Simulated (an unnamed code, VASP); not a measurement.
# Cross-check of Li16S7 (V_S) between VASP and the unnamed code

Wanted: the spread between two codes on one cell, functional and k mesh. The cell is taken from a series of runs on this material, whose earlier steps may have relaxed, scaled, displaced or heated it; both programs get it as it stands.

Calculated with the unnamed code; plane waves, with VASP 6.6.1 beside it; PBE0 form with 25.4 % exact exchange.

In doubt: a hybrid run on one k-point, which bears on gaps, levels and energies.

## 1. The starting structure

The cell holds 23 atoms: 16 Li and 7 S. Cell: a = 8.069 Å, b = 8.069 Å, c = 8.069 Å, α = 60.0°, β = 60.0°, γ = 60.0°. It derives from Li2S (Li2S (Fm-3m)). Nearest the centre at fractional (0.500, 0.500, 0.500): Li12 at 2.69 Å, Li1 at 2.69 Å, Li3 at 2.69 Å, Li9 at 2.69 Å, Li14 at 2.69 Å, Li8 at 2.70 Å, Li16 at 2.70 Å, Li5 at 2.70 Å. The cell carries charge +1.

As a file:

```xyz
23
Lattice="0.0000 5.7054 5.7054 5.7054 0.0000 5.7054 5.7054 5.7054 0.0000" Properties=species:S:1:pos:R:3 pbc="T T T"
Li    4.1550    4.1492    4.1541
Li    1.3948    1.3882    1.3970
Li    7.2625    7.2597    4.1549
Li    4.3142    4.3137    1.3951
Li    7.2627    4.1463    7.2644
Li    4.3140    1.3911    4.3145
Li   10.0201    7.0988    7.1002
Li    7.2660    4.1504    4.1530
Li    4.1540    7.2599    7.2631
Li    1.3947    4.3140    4.3160
Li    7.0992   10.0159    7.0994
Li    4.1514    7.2566    4.1532
Li    7.0977    7.0988   10.0230
Li    4.1538    4.1508    7.2633
Li   10.0226   10.0146   10.0221
Li    7.2635    7.2580    7.2644
S     5.7066    5.7051    0.0027
S     2.8550    8.5555    5.7087
S     2.8570    5.7055    8.5615
S     5.7095    8.5589    8.5608
S     5.7063    8.5550    2.8567
S     2.8535    5.7026    2.8560
S     8.5608    8.5583    5.7084
```

## 2. The unnamed code: single point, PBE0 form with 25.4 % exact exchange

The unnamed code runs on its default PAW (the set named soft_2) files.

A single point takes one fixed geometry, so differences don't come from the geometry; what else differs is listed under the comparison.

input.yaml

```yaml
crystal:
  checkpoint: "../qp1_M1.relax.run"
  host: checkpoint
total_charge: 1
basis:
  ecutwfc: 420
  xc_grid: 2
hamiltonian:
  xc: { preset: pbe0, exx: 0.254 }
kpoints:
  mp_grid: { grid: [1, 1, 1] }
magnetization:
  spin_polarized: true
  initial_magnetization: 1
  spin_locking: { lock_magnetization: hard }
scf:
  occupations: { method: fermi_dirac, width: 0.01 }
  max_iter: 100
output:
  forces: true
  charged_corrections:
    epsilon: 3.94
    static_epsilon: 7.77
    defect_position: [0.5, 0.5, 0.5]
  eigenvalues: true
  eigenstates: { localisation: true }
  populations: true
  efg: {}
  write_density: true
  write_potential: true
  volumetric_format: npy
checkpoint:
  read: "../qp1_M1.relax.run"
  write: "../qp1_M1.hyb.run"
  compress: false
  write_wavefunctions: false
  write_every: 100000
```

On the command line:

```sh
$ dft run input.yaml --threads 4 --pin off --max-ram 9420MiB --backend cpu --events-out ev --progress --plain --runs-dir out
```

Numbers of over 12 decimals in the logs are rounded to 6 here.

What it wrote:

```text
Warning: checkpoint.read: hamiltonian.xc differs: saved pbe, current {"exchange":"pbe","correlation":"pbe","exx":{"coeff":0.254,"omega":null}}; the SCF iterates under this deck's functional from the saved state
crystal.checkpoint: the structure is that of <dir>, a `relax` run, at its step 4: its result, under pbe at a charge of 1 e; 23 atoms read, 0 with a starting moment; this deck's functional is {"exchange":"pbe","correlation":"pbe","exx":{"coeff":0.254,"omega":null}}; crystal.structure_sha256 for this input is
Engine: dft, aarch64-unknown-linux-gnu
Pseudopotentials: kind: paw
Pseudopotential: Li, paw, valence charge 3, recommended cutoff 420 eV (normal), Li.paw
Pseudopotential: S, paw, valence charge 6, recommended cutoff 420 eV (normal), S.paw
Functional definition: unnamed
  parameter a_1 = 0.254
  exchange = (1 - a_1)*pbe_x + a_1*exact_x
  correlation = pbe_c
Crystal: 23 atoms, lattice volume = 371.435 Å³
Basis set: ecut = 420 eV, 7343 PW (Γ), exchange–correlation on 108×108×108 points (8 copies of the dense FFT grid, shifted against one another)
Bands: 68, of which v1, the nominal top of the filled ones, is band 45 counted from 1 (44 counted from 0)
Symmetry: 1 space group operations
Space group: P1 (ITA 1), of the structure as read, at distance tolerance 7.2e-5 Å
Magnetic group: BNS 1.1 (UNI 1), of the structure as read, at distance tolerance 7.2e-5 Å
k-points: 1
Non-local potential: Li, projectors of the file, l = 0: 3, l = 1: 2, l = 2: 1
Non-local potential: S, projectors of the file, l = 0: 2, l = 1: 2, l = 2: 2
PAW form: soft (Blöchl's): semilocal exchange-correlation on the pseudo side does not see the compensation charge
PAW frozen core: S, regenerated for the run's functional, and the local potential with it (the file was generated under x = pbe(κ = 0.804, μ = 0.219515), c = pbe(β = 0.066725))
PAW one-centre angular grid: Li, 110 points (default); XC on 64 Gauss nodes
PAW one-centre angular grid: S, 110 points (default); XC on 64 Gauss nodes
Initial density: read from a saved state, or passed on in memory by an earlier SCF of this step, an earlier step, the calling program or the single point that the run made first
Starting moments: Σ|m| = 1 μB on 23 of 23 sites; this step starts from the density that it was given
Initial wavefunctions: pseudopotential atomic-orbital guess
Functional: x = pbe(κ = 0.804, μ = 0.219515), c = pbe(β = 0.066725), warm-up for x = 0.746 pbe(κ = 0.804, μ = 0.219515) + 0.254 exact, c = pbe(β = 0.066725)
iter 1 solved again at ethr=1.01e-6 eV; its pass at ethr=1.00e-1 eV (dr2=8.95e-4 eV) is discarded
SCF iter   1: F=—  HF=-9618.728564 eV  |F-HF|=—  |Δ(HF+E_count)|=         —  Δρ=2.10e-4 (↑2.09e-4 ↓2.10e-4)  dr2=9.03e-4  dr2_m=5.14e-9  M=1.000 μB ∫|m|=1.086 μB  β_m=0.30  ethr=1.01e-6  ⟨swp⟩=16.5  Hψ=1514  notcnv=0  reapply=2
preconditioner: auto → none  [insulator: Δε(μ)=1.889 eV  Ē_g=9.604 eV  σ=0.010 eV  W_gap=1.00  n_scr=58 (ndim 8)  ℏωp=14.5 eV  f_vac=0.004  D(μ)=0.00/eV (n_scr^D=0)]
SCF iter   2: F=—  HF=-9618.728263 eV  |F-HF|=—  |Δ(HF+E_count)|=   3.01e-4  Δρ=8.56e-5 (↑8.56e-5 ↓8.51e-5)  dr2=1.17e-4  dr2_m=4.21e-9  M=1.000 μB ∫|m|=1.086 μB  β_m=0.38  ethr=1.01e-6  ⟨swp⟩=3.5  Hψ=266  notcnv=0  defer=2
iter 3 solved again at ethr=3.46e-9 eV; its pass at ethr=1.32e-7 eV (dr2=3.08e-6 eV) is discarded
SCF iter   3: F=-9618.728220 eV  HF=-9618.728221 eV  |F-HF|=1.06e-6  |Δ(HF+E_count)|=   4.20e-5  Δρ=1.70e-5 (↑1.70e-5 ↓1.69e-5)  dr2=3.04e-6  dr2_m=1.58e-9  M=1.000 μB ∫|m|=1.086 μB  ethr=3.46e-9  ⟨swp⟩=3.0  Hψ=522  notcnv=0
SCF 1 stopped early in 3 iterations: F = -9618.728220 eV  dr2 = 3.04e-6
  greatest PAW one-centre occupation: 1.000 electrons in one spin orbital (limit 2), on the Li atom at site 10 (counted from 0), in its partial waves of l = 0
Initial density: handed on by an earlier stage of this run
Initial wavefunctions: those handed on with the density
Functional: x = 0.746 pbe(κ = 0.804, μ = 0.219515) + 0.254 exact, c = pbe(β = 0.066725)
Exchange kernel: α = 0.2540, full range, Wigner–Seitz truncation, v(0) = 1791.2957 eV·Å³, q-mesh 1×1×1, nearest image of the exchange supercell L = 8.07 Å, pair-density grid 27×27×27, without the augmentation charges, whose exchange is taken in its separable form (sized by the pseudopotential files, 45×45×45 at the most)
Frozen-core exchange: fock
SCF iter   1: F=—  HF=-9627.159516 eV  |F-HF|=—  |Δ(HF+E_count)|=         —  Δρ=1.15e-3 (↑1.15e-3 ↓1.15e-3)  dr2=1.21e-2  dr2_m=1.48e-5  M=1.000 μB ∫|m|=1.099 μB  β_m=0.30  ethr=3.41e-8  ⟨swp⟩=11.5  Hψ=884  notcnv=0
preconditioner: auto → none  [insulator: Δε(μ)=3.687 eV  Ē_g=11.937 eV  σ=0.010 eV  W_gap=1.00  n_scr=58 (ndim 8)  ℏωp=14.5 eV  f_vac=0.004  D(μ)=0.00/eV (n_scr^D=0)]
[...]
E_deformation_potential = 11.423238  (in the stress; not in F)
  Σ components = -9627.169273   (vs F -9627.169273, Δ=0.00e0)
--- Forces (eV/Å), atoms counted from 1 ---
  atom   1  Li    -0.01678015    -0.01255195    -0.01497420
  atom   2  Li     0.00146633     0.00346793    -0.00029364
  atom   3  S      0.00001226    -0.00157208     0.00159070
  atom   4  Li     0.01338526     0.01387590    -0.01527141
  atom   5  Li    -0.00024000    -0.00201392     0.00238062
  atom   6  S      0.00055932     0.00197156     0.00001180
  atom   7  Li     0.01238149    -0.01309916     0.01272226
  atom   8  Li     0.00210437    -0.00017716     0.00230894
[...]
atom   3  S  V_zz =    +0.006374   η = 0.8233   by run symmetry: allowed
            electrostatic potential = -1629.516244 V   contact ρ = 19739.632448 e/Å³   contact ρ_s (e/Å³): all electrons +0.187606, valence +0.184876
  atom   4  Li V_zz =    +0.206614   η = 0.0056   by run symmetry: allowed
            electrostatic potential = -164.878085 V   contact ρ = 93.972530 e/Å³   contact ρ_s (e/Å³): all electrons +0.072494, valence +0.068487
  atom   5  Li V_zz =    -0.024602   η = 0.0573   by run symmetry: allowed
            electrostatic potential = -164.923057 V   contact ρ = 93.908476 e/Å³   contact ρ_s (e/Å³): all electrons -0.000588, valence -0.000613
  atom   6  S  V_zz =    +1.800635   η = 0.7189   by run symmetry: allowed
            electrostatic potential = -1629.239969 V   contact ρ = 19740.409404 e/Å³   contact ρ_s (e/Å³): all electrons +0.161113, valence +0.157326
  atom   7  Li V_zz =    +0.207023   η = 0.0023   by run symmetry: allowed
            electrostatic potential = -164.879798 V   contact ρ = 93.972772 e/Å³   contact ρ_s (e/Å³): all electrons +0.071963, valence +0.067976
  atom   8  Li V_zz =    -0.023683   η = 0.1371   by run symmetry: allowed
            electrostatic potential = -164.923844 V   contact ρ = 93.908577 e/Å³   contact ρ_s (e/Å³): all electrons -0.000587, valence -0.000612
  atom   9  S  V_zz =    +1.807294   η = 0.7175   by run symmetry: allowed
            electrostatic potential = -1629.239662 V   contact ρ = 19740.408888 e/Å³   contact ρ_s (e/Å³): all electrons +0.161020, valence +0.157234
  atom  10  Li V_zz =    -0.023864   η = 0.1056   by run symmetry: allowed
            electrostatic potential = -164.922957 V   contact ρ = 93.908471 e/Å³   contact ρ_s (e/Å³): all electrons -0.000587, valence -0.000612
  atom  11  Li V_zz =    +0.206987   η = 0.0075   by run symmetry: allowed
            electrostatic potential = -164.880089 V   contact ρ = 93.972812 e/Å³   contact ρ_s (e/Å³): all electrons +0.072061, valence +0.068071
  atom  12  S  V_zz =    +1.806868   η = 0.7174   by run symmetry: allowed
            electrostatic potential = -1629.239793 V   contact ρ = 19740.409548 e/Å³   contact ρ_s (e/Å³): all electrons +0.161134, valence +0.157346
  atom  13  Li V_zz =    +0.206771   η = 0.0019   by run symmetry: allowed
            electrostatic potential = -164.880307 V   contact ρ = 93.972929 e/Å³   contact ρ_s (e/Å³): all electrons +0.072447, valence +0.068442
  atom  14  Li V_zz =    -0.024619   η = 0.1079   by run symmetry: allowed
            electrostatic potential = -164.923645 V   contact ρ = 93.908570 e/Å³   contact ρ_s (e/Å³): all electrons -0.000587, valence -0.000612
  atom  15  S  V_zz =    +1.806862   η = 0.7161   by run symmetry: allowed
            electrostatic potential = -1629.239455 V   contact ρ = 19740.409069 e/Å³   contact ρ_s (e/Å³): all electrons +0.161123, valence +0.157335
  atom  16  Li V_zz =    -0.024210   η = 0.1624   by run symmetry: allowed
            electrostatic potential = -164.922611 V   contact ρ = 93.908393 e/Å³   contact ρ_s (e/Å³): all electrons -0.000587, valence -0.000612
  atom  17  Li V_zz =    +0.206870   η = 0.0048   by run symmetry: allowed
            electrostatic potential = -164.881389 V   contact ρ = 93.973101 e/Å³   contact ρ_s (e/Å³): all electrons +0.072401, valence +0.068399
  atom  18  S  V_zz =    +1.804157   η = 0.7171   by run symmetry: allowed
            electrostatic potential = -1629.240121 V   contact ρ = 19740.409287 e/Å³   contact ρ_s (e/Å³): all electrons +0.161026, valence +0.157240
  atom  19  Li V_zz =    -0.024726   η = 0.1037   by run symmetry: allowed
            electrostatic potential = -164.924334 V   contact ρ = 93.908671 e/Å³   contact ρ_s (e/Å³): all electrons -0.000587, valence -0.000611
  atom  20  Li V_zz =    +0.206505   η = 0.0044   by run symmetry: allowed
            electrostatic potential = -164.878592 V   contact ρ = 93.972659 e/Å³   contact ρ_s (e/Å³): all electrons +0.072718, valence +0.068702
  atom  21  S  V_zz =    +1.812598   η = 0.7149   by run symmetry: allowed
            electrostatic potential = -1629.239436 V   contact ρ = 19740.409246 e/Å³   contact ρ_s (e/Å³): all electrons +0.161091, valence +0.157303
  atom  22  Li V_zz =    -0.024373   η = 0.0535   by run symmetry: allowed
            electrostatic potential = -164.923558 V   contact ρ = 93.908619 e/Å³   contact ρ_s (e/Å³): all electrons -0.000588, valence -0.000612
  atom  23  Li V_zz =    +0.206724   η = 0.0129   by run symmetry: allowed
            electrostatic potential = -164.878337 V   contact ρ = 93.972577 e/Å³   contact ρ_s (e/Å³): all electrons +0.072350, valence +0.068347
--- Charged-cell corrections in eV (Makov–Payne, q = +1.000 e, ε = 3.940 of the electrons, 7.770 with the ions) ---
  F (periodic)     = -9627.169273  (uncorrected; the corrections below are reported, never added to it)
  E_corr1          = +0.734239  (monopole, q²α_M/2εL)
  F Makov-Payne    = n/a  (the rows are of the electrons' constant alone; dft place-levels tells what screens the charge)
  no potential alignment in this run, which stands beside a crystal: run the host's input off dft write-host-input, and read the two finished runs by dft place-levels (neither reads a slab, a wire or a sheet, whose cell leaves a vacuum)
--- Band table (eV) ---
  k-point 0 ↑: bands = [... 41 lower, 0.6121, 0.6125, 0.6128, 2.1695, 5.9445, 6.2105, 6.2109, 7.8436, ... 19 higher]
  k-point 0 ↓: bands = [... 41 lower, 0.6182, 0.6186, 0.6189, 4.2837, 6.1175, 6.3044, 6.3048, 7.9415, ... 19 higher]
--- Löwdin populations: 23 sites ---
  site symbol       q [e]    m [muB]
     0     Li      2.3484     0.0683
     1     Li      2.3170     0.0025
     2      S      7.2175     0.0005
     3     Li      2.3484     0.0682
     4     Li      2.3170     0.0025
     5      S      7.1985     0.0044
     6     Li      2.3480     0.0677
     7     Li      2.3171     0.0026
     8      S      7.1986     0.0044
     9     Li      2.3171     0.0026
    10     Li      2.3481     0.0678
    11      S      7.1985     0.0044
    12     Li      2.3483     0.0681
    13     Li      2.3171     0.0025
    14      S      7.1985     0.0044
    15     Li      2.3171     0.0026
    16     Li      2.3483     0.0680
    17      S      7.1986     0.0044
    18     Li      2.3171     0.0025
    19     Li      2.3485     0.0684
    20      S      7.1986     0.0044
    21     Li      2.3171     0.0025
    22     Li      2.3483     0.0681
  spilling = 0.014251 (of n_electrons = 89.000000)
```

The job ended after 18 s (4 threads of Arm Neoverse V1, shared host; peak memory 0.69 GiB).

Reading the cycles: dr2 is the Hartree energy of the density residual (eV), the measure of convergence; HF is the Harris–Foulkes estimate of the energy, which meets the free energy F at convergence.

[end of part 1 of 2]

[Lines on the potential files, build, host, timing and source positions are cut from VASP's logs without a mark.]

[Logs are printed without paths, hosts, clocks, repeated set-up lines and the standing remarks that a program may print on its own settings, such as how far it seeks lower states.]

[Hosts, paths, dates, database ids (printed as entryN), source tags and the programs' standing remarks are cut or masked in the printed files.]

[VASP runs that did not converge can be left out without a line of their own.]
